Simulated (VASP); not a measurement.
# Ru9CO in VASP: further runs, part 2 of 2

VASP 6.6.1. The steps go on from the part before.

### 3 Single point, RPBE

INCAR

```
SYSTEM = Ru9CO
  PREC = Accurate
  ENCUT = 520
  EDIFF = 1E-6
  ISMEAR = 0
  SIGMA = 0.1
  LREAL = .FALSE.
  LASPH = .TRUE.
  NELM = 60
  ALGO = Normal
  ISIF = 2
  LWAVE = .FALSE.
  LCHARG = .FALSE.
  LDIPOL = .TRUE.
  IDIPOL = 3
  DIPOL = 0.5 0.5 0.464
  GGA = RP
  NBANDS = 79
```

KPOINTS

```
regular mesh
0
G
  6 6 1
  0 0 0
```

POSCAR

```
Ru9CO
1.0
    4.7342022813      0.0000000000      0.0000000000
   -2.3671011406      4.0999394423      0.0000000000
    0.0000000000      0.0000000000     24.4665232768
Ru C O
9 1 1
Direct
    0.3333333333      0.3333333333      0.3474134802
    0.6666666667      0.0000000000      0.3474134802
    0.0000000000      0.6666666667      0.3474134802
    0.6666666667      0.6654784482      0.4317454663
   -0.0011882184      0.3333333333      0.4317454663
    0.3345215518      0.0011882184      0.4317454663
    0.3370903121      0.3333333333      0.5186776910
    0.6666666667      0.0037569788      0.5186776910
   -0.0037569788      0.6629096879      0.5186776910
    0.6666666667      0.3333333333      0.5796234855
    0.6666666667      0.3333333333      0.6282195669
```

Potentials or basis: VASP PAW PBE potentials, release 64 (Ru_pv, C, O).

The run is started by

```console
cat potpaw_PBE.64/Ru_pv/POTCAR potpaw_PBE.64/C/POTCAR potpaw_PBE.64/O/POTCAR > POTCAR
mpirun -np 1 vasp_std > vasp.out
```

OUTCAR:

```text
SYSTEM = Ru9CO
   PREC = Accurate
   ENCUT = 520
   EDIFF = 1E-6
   ISMEAR = 0
   LREAL = .FALSE.
   LASPH = .TRUE.
   NELM = 60
   ISIF = 2
   GGA = RP

 ion  position               nearest neighbor table
   1  0.333  0.333  0.347-   6 2.60   4 2.60   5 2.60   2 2.73   3 2.73   3 2.73   2 2.73   3 2.73
                             2 2.73
   2  0.667  0.000  0.347-   6 2.60   5 2.60   4 2.60   3 2.73   1 2.73   1 2.73   3 2.73   1 2.73
                             3 2.73
   3  0.000  0.667  0.347-   4 2.60   5 2.60   6 2.60   2 2.73   1 2.73   1 2.73   2 2.73   1 2.73
                             2 2.73
   4  0.667  0.665  0.432-   3 2.60   1 2.60   2 2.60   9 2.64   7 2.64   8 2.66   5 2.72   6 2.72
                             6 2.74   5 2.74   6 2.74   5 2.74
   5  0.999  0.333  0.432-   2 2.60   3 2.60   1 2.60   8 2.64   9 2.64   7 2.66   4 2.72   6 2.72
                             6 2.74   4 2.74   4 2.74   6 2.74
   6  0.335  0.001  0.432-   2 2.60   1 2.60   3 2.60   8 2.64   7 2.64   9 2.66   5 2.72   4 2.72
                             5 2.74   4 2.74   4 2.74   5 2.74
   7  0.337  0.333  0.519-  10 2.16   6 2.64   4 2.64   5 2.66   8 2.70   9 2.70   8 2.75   9 2.75
                             9 2.75   8 2.75
   8  0.667  0.004  0.519-  10 2.16   6 2.64   5 2.64   4 2.66   7 2.70   9 2.70   9 2.75   7 2.75
                             9 2.75   7 2.75
   9  0.996  0.663  0.519-  10 2.16   4 2.64   5 2.64   6 2.66   7 2.70   8 2.70   8 2.75   7 2.75
                             7 2.75   8 2.75
  10  0.667  0.333  0.580-  11 1.19   8 2.16   9 2.16   7 2.16
  11  0.667  0.333  0.628-  10 1.19

  LATTYP: Found a hexagonal cell.
 ALAT       =     4.7342022813
 C/A-ratio  =     5.1680350401

  Lattice vectors:

 A1 = (   4.7342022813,   0.0000000000,   0.0000000000)
 A2 = (  -2.3671011406,   4.0999394423,   0.0000000000)
 A3 = (   0.0000000000,   0.0000000000,  24.4665232768)

Analysis of symmetry for initial positions (statically):
=====================================================================
 Subroutine PRICEL returns:
 Original cell was already a primitive cell.

 Routine SETGRP: Setting up the symmetry group for a
 hexagonal supercell.

 Subroutine GETGRP returns: Found  6 space group operations
 (whereof  3 operations were pure point group operations)
 out of a pool of 24 trial point group operations.

The static configuration has the point symmetry C_3 .
 The point group associated with its full space group is C_3v.

Analysis of symmetry for dynamics (positions and initial velocities):
=====================================================================
 Subroutine PRICEL returns:
 Original cell was already a primitive cell.

 Routine SETGRP: Setting up the symmetry group for a
 hexagonal supercell.

 Subroutine GETGRP returns: Found  6 space group operations
 (whereof  3 operations were pure point group operations)
 out of a pool of 24 trial point group operations.

The dynamic configuration has the point symmetry C_3 .
 The point group associated with its full space group is C_3v.

 Subroutine INISYM returns: Found  6 space group operations
 (whereof  3 operations are pure point group operations),
 and found     1 'primitive' translations

----------------------------------------------------------------------------------------

                                     Primitive cell

  volume of cell :     474.8938

[... 81 lines left out ...]
   ICHARG =      2    charge: 1-file 2-atom 10-const
   ISPIN  =      1    spin polarized calculation?
   LNONCOLLINEAR =      F non collinear calculations
   LSORBIT =      F    spin-orbit coupling
   LASPH  =      T    aspherical Exc in radial PAW
   ENCUT  =  520.0 eV  38.22 Ry    6.18 a.u.   8.80  8.80 45.49*2*pi/ulx,y,z
   NELM   =     60;   NELMIN=  2; NELMDL= -5     # of ELM steps
   EDIFF  = 0.1E-05   stopping-criterion for ELM
   LREAL  =      F    real-space projection
   EDIFFG = 0.1E-04   stopping-criterion for IOM
   NSW    =      0    number of steps for IOM
   IBRION =     -1    ionic relax: 0-MD 1-quasi-New 2-CG
   NFREE  =      0    steps in history (QN), initial steepest desc. (CG)
   ISIF   =      2    stress and relaxation
   ISYM   =      2    0-nonsym 1-usesym 2-fastsym
   POTIM  = 0.5000    time-step for ionic-motion
   TEBEG  =    0.0;   TEEND  =   0.0 temperature during run
   PSTRESS=    0.0 pullay stress
   NELECT =     136.0000    total number of electrons
   NUPDOWN=      -1.0000    fix difference up-down
   EMIN   =  10.00;   EMAX   =-10.00  energy-range for DOS
   EFERMI =   0.00;   METHOD = LEGACY
   ISMEAR =     0;   SIGMA  =   0.10  broadening in eV -4-tet -1-fermi 0-gaus
   EFERMI_NEDOS =   21; number of points for ismear=-14 and -15
   IALGO  =     38    algorithm
   IMIX   =      4    mixing-type and parameters
     AMIX     =   0.40;   BMIX     =  1.00
     AMIX_MAG =   1.60;   BMIX_MAG =  1.00
  volume/ion in A,a.u.               =      43.17       291.34
  Fermi-wavevector in a.u.,A,eV,Ry     =   1.079085  2.039175 15.842954  1.164424
  Thomas-Fermi vector in A             =   2.215041
   LORBIT       =      0    0 simple, 1 ext, 2 COOP (PROOUT), +10 PAW based schemes
   GGA     = RP    functional components
   LHFCALC =     F    Hartree Fock is set to
   AEXX    =    0.0000 exact exchange contribution
   IVDW    =     0    specifies the selected vdW correction
   LEPSILON=     F    determine dielectric tensor
   LRPA    =     F    only Hartree local field effects (RPA)
 non-spin polarized calculation
 Gauss-broadening in eV      SIGMA  =   0.10
  energy-cutoff  :      520.00
  volume of cell :      474.89
 maximum number of plane-waves:     12853
 NGX is ok and might be reduce to    36
   NGX = 17   NGY = 17   NGZ = 91

 dipolmoment           0.000000      0.000000     -0.474998 electrons x Angstroem

 number of electron     136.0000027 magnetization

 dipolmoment           0.000000      0.000000      0.134902 electrons x Angstroem

 Free energy of the ion-electron system (eV)
  ---------------------------------------------------
  ext. energy  EPLUGINS =         0.00000000
  ---------------------------------------------------
  free energy    TOTEN  =       -87.35938083 eV

  energy without entropy =      -87.29788997  energy(sigma->0) =      -87.32863540

 E-fermi :  -0.3024     XC(G=0):  -4.8420

 val. band max:       -0.3279545877   @ k =   0.3333   0.0000   0.0000
 cond. band min:      -0.2917668857   @ k =   0.1667   0.0000   0.0000
 fundamental gap:      0.0361877020
 Fermi energy:        -0.3024409409

 k-point     1 :       0.0000    0.0000    0.0000
  band No.  band energies     occupation
      1     -43.9463      2.00000
      2     -43.8631      2.00000
      3     -43.8631      2.00000
      4     -43.8166      2.00000
      5     -43.7903      2.00000
      6     -43.7378      2.00000
[... 563 lines left out ...]
     78       0.5835      0.00000
     79       0.5835      0.00000

------------------------ aborting loop because EDIFF is reached ----------------------------------------

 vacuum level on the upper side and lower side of the slab       (xc-potential included)         0.472        -0.759

  FORCE on cell =-STRESS in cart. coord.  units (eV):
  Direction    XX          YY          ZZ          XY          YZ          ZX
  --------------------------------------------------------------------------------------
  -------------------------------------------------------------------------------------
  Total       -4.8744425     -4.8744425      0.6902997     -0.0000000      0.0000000      0.0000000
  in kB      -16.4451949    -16.4451949      2.3289050     -0.0000000      0.0000000      0.0000000
  external PRESSURE =     -10.1871616 kB  Pullay stress =       0.0000000 kB

 VOLUME and BASIS-vectors are now :
 -----------------------------------------------------------------------------
  energy-cutoff  :      520.00
  volume of cell :      474.89
      direct lattice vectors                 reciprocal lattice vectors
     4.734202281  0.000000000  0.000000000     0.211228828  0.121953021  0.000000000
    -2.367101141  4.099939442  0.000000000     0.000000000  0.243906042  0.000000000
     0.000000000  0.000000000 24.466523277     0.000000000  0.000000000  0.040872174

 POSITION                                       TOTAL-FORCE (eV/Angst)
 -----------------------------------------------------------------------------------
      0.78903      1.36665      8.50000        -0.108337     -0.000000     -0.008994
      3.15613      0.00000      8.50000         0.054169     -0.093823     -0.008994
     -1.57807      2.73329      8.50000         0.054169      0.093823     -0.008994
      1.58088      2.72842     10.56331        -0.001125      0.001948      0.009370
      3.93954      1.36665     10.56331         0.002249     -0.000000      0.009370
      1.58088      0.00487     10.56331        -0.001125     -0.001948      0.009370
      0.80682      1.36665     12.69024        -0.013308     -0.000000      0.001638
      3.14724      0.01540     12.69024         0.006654     -0.011525      0.001638
      3.14724      2.71789     12.69024         0.006654      0.011525      0.001638
      2.36710      1.36665     14.18137        -0.000000     -0.000000     -0.661333
      2.36710      1.36665     15.37035        -0.000000     -0.000000      0.655290
 -----------------------------------------------------------------------------------
    total drift:                                0.000000      0.000000     -0.001374

  FREE ENERGIE OF THE ION-ELECTRON SYSTEM (eV)
  ---------------------------------------------------
  free  energy   TOTEN  =       -87.3593808325 eV

  energy  without entropy=      -87.2978899710  energy(sigma->0) =      -87.32863540

 vacuum level on the upper side and lower side of the slab         5.680         4.425
```

Wall time 21 min (1 thread of Intel Xeon 8259CL, shared host); peak memory 0.69 GiB.

What came out:

| Property | Result |
| --- | --- |
| Free energy | -87.3594 eV |
| Largest force | 0.661 eV/Å |
| Band gap on the k mesh | zero (bands 68 and 69 overlap by 0.26 eV) |

Forces on the atoms (eV/Å):
```
Ru  -0.108  0.000 -0.009
Ru   0.054 -0.094 -0.009
Ru   0.054  0.094 -0.009
Ru  -0.001  0.002  0.009
Ru   0.002  0.000  0.009
Ru  -0.001 -0.002  0.009
Ru  -0.013  0.000  0.002
Ru   0.007 -0.012  0.002
Ru   0.007  0.012  0.002
C    0.000  0.000 -0.661
O    0.000  0.000  0.655
```

Caveat: the PAW data sets were made with another functional, which shifts forces and pressure a little.

### 4 Single point, RPBE

INCAR

```
SYSTEM = Ru9CO
PREC = Accurate
ENCUT = 520
EDIFF = 1E-7
ISMEAR = 0
SIGMA = 0.1
LREAL = .FALSE.
LASPH = .TRUE.
NELM = 80
ALGO = Normal
ISIF = 2
LWAVE = .FALSE.
LCHARG = .TRUE.
LDIPOL = .TRUE.
IDIPOL = 3
DIPOL = 0.5 0.5 0.464
GGA = RP
LELF = .TRUE.
LVHAR = .TRUE.
LVACPOTAV = .TRUE.
NBANDS = 79
```

KPOINTS is that of step 3.

POSCAR

```
Ru9CO
1.0
    4.7342022813      0.0000000000      0.0000000000
   -2.3671011406      4.0999394423      0.0000000000
    0.0000000000      0.0000000000     24.4665232768
Ru C O
9 1 1
Direct
    0.3333333333      0.3333333333      0.3474134802
    0.6666666667      0.0000000000      0.3474134802
    0.0000000000      0.6666666667      0.3474134802
    0.6666666667      0.6666666667      0.4328139509
    0.0000000000      0.3333333333      0.4314326845
    0.3333333333      0.0000000000      0.4314326845
    0.3358834920      0.3358834920      0.5190122013
    0.6666666667     -0.0025501587      0.5190122013
   -0.0025501587      0.6666666667      0.5190122013
    0.6666666667      0.6666666667      0.5794354769
    0.6666666667      0.6666666667      0.6280902981
```

Potentials or basis: VASP PAW PBE potentials, release 64 (Ru_pv, C, O).

The run is started by

```console
cat potpaw_PBE.64/Ru_pv/POTCAR potpaw_PBE.64/C/POTCAR potpaw_PBE.64/O/POTCAR > POTCAR
mpirun -np 1 vasp_std > vasp.out
```

OUTCAR:

```text
SYSTEM = Ru9CO
   PREC = Accurate
   ENCUT = 520
   EDIFF = 1E-7
   ISMEAR = 0
   LREAL = .FALSE.
   LASPH = .TRUE.
   NELM = 80
   ISIF = 2
   GGA = RP

 ion  position               nearest neighbor table
   1  0.333  0.333  0.347-   5 2.59   6 2.59   4 2.62   2 2.73   3 2.73   3 2.73   2 2.73   3 2.73
                             2 2.73
   2  0.667  0.000  0.347-   5 2.59   6 2.59   4 2.62   3 2.73   1 2.73   1 2.73   3 2.73   1 2.73
                             3 2.73
   3  0.000  0.667  0.347-   6 2.59   5 2.59   4 2.62   2 2.73   1 2.73   1 2.73   2 2.73   1 2.73
                             2 2.73
   4  0.667  0.667  0.433-   3 2.62   2 2.62   1 2.62   9 2.63   8 2.63   7 2.63   6 2.73   5 2.73
                             6 2.73   5 2.73   5 2.73   6 2.73
[... 799 lines left out ...]
      direct lattice vectors                 reciprocal lattice vectors
     4.734202281  0.000000000  0.000000000     0.211228828  0.121953021  0.000000000
    -2.367101141  4.099939442  0.000000000     0.000000000  0.243906042  0.000000000
     0.000000000  0.000000000 24.466523277     0.000000000  0.000000000  0.040872174

 POSITION                                       TOTAL-FORCE (eV/Angst)
 -----------------------------------------------------------------------------------
      0.78903      1.36665      8.50000        -0.029298     -0.050746     -0.012021
      3.15613      0.00000      8.50000        -0.029298      0.050746     -0.012021
     -1.57807      2.73329      8.50000         0.058596     -0.000000     -0.012021
      1.57807      2.73329     10.58945        -0.000000     -0.000000      0.018270
     -0.78903      1.36665     10.55566        -0.000000      0.000000      0.008763
      1.57807      0.00000     10.55566        -0.000000     -0.000000      0.008763
      0.79507      1.37710     12.69842        -0.003540     -0.006131      0.000837
      0.79507      4.08948     12.69842        -0.003540      0.006131      0.000837
      3.14406      2.73329     12.69842         0.007079     -0.000000      0.000837
      1.57807      2.73329     14.17677        -0.000000      0.000000     -0.632101
      1.57807      2.73329     15.36719        -0.000000      0.000000      0.629856
 -----------------------------------------------------------------------------------
    total drift:                                0.000000      0.000001     -0.001517

  FREE ENERGIE OF THE ION-ELECTRON SYSTEM (eV)
  ---------------------------------------------------
  free  energy   TOTEN  =       -87.3574132168 eV

  energy  without entropy=      -87.2974661058  energy(sigma->0) =      -87.32743966

 vacuum level on the upper side and lower side of the slab         5.858         4.516
```

stdout:

```text
POSCAR found type information on POSCAR RuC O
 POSCAR found :  3 types and      11 ions
 scaLAPACK will be used
 -----------------------------------------------------------------------------
[... 23 lines left out ...]
|     Did not find any points to average over, which means that no vacuum     |
|     field-free region was found. Please increase the size of  your cell     |
|     in the dimension of the dipole correction to obtain accurate            |
|     workfunction values.                                                    |
|                                                                             |
 -----------------------------------------------------------------------------
```

Run time: 24 min. Hardware: 1 thread of Intel Xeon 8259CL, shared host; peak memory 0.67 GiB.

Results:

```yaml
Free_energy: -87.3574 eV
Largest_force: 0.632 eV/Å
Band_gap_on_the_k_mesh: zero (bands 68 and 69 overlap by 0.30 eV)
```

Forces in eV/Å, atoms in the order of the input:
```
Ru  -0.029 -0.051 -0.012
Ru  -0.029  0.051 -0.012
Ru   0.059  0.000 -0.012
Ru   0.000  0.000  0.018
Ru   0.000  0.000  0.009
Ru   0.000  0.000  0.009
Ru  -0.004 -0.006  0.001
Ru  -0.004  0.006  0.001
Ru   0.007  0.000  0.001
C    0.000  0.000 -0.632
O    0.000  0.000  0.630
```

Caveat: the PAW data sets were made with another functional, which shifts forces and pressure a little.

### 5 Overview

| cell | gap on the mesh (eV) | largest force (eV/Å) |
| --- | --- | --- |
| as given, atomic positions A | none | 0.82 |
| as given, atomic positions B | none | 0.66 |
| as given, atomic positions C | none | 0.63 |

Alike in all rows: task single point; level RPBE; potentials or basis VASP PAW PBE potentials, release 64 (Ru_pv, C, O); no spin polarisation; k mesh 6 × 6 × 1; cutoff (eV) 520; smearing gaussian 0.1 eV.

Caveats: the PAW data sets were made with another functional, which shifts forces and pressure a little.

Total energies depend on the potentials used, so only differences within one code and one set of settings carry meaning.

The gap in the log of VASP goes by the Fermi energy; the results here count the filled bands.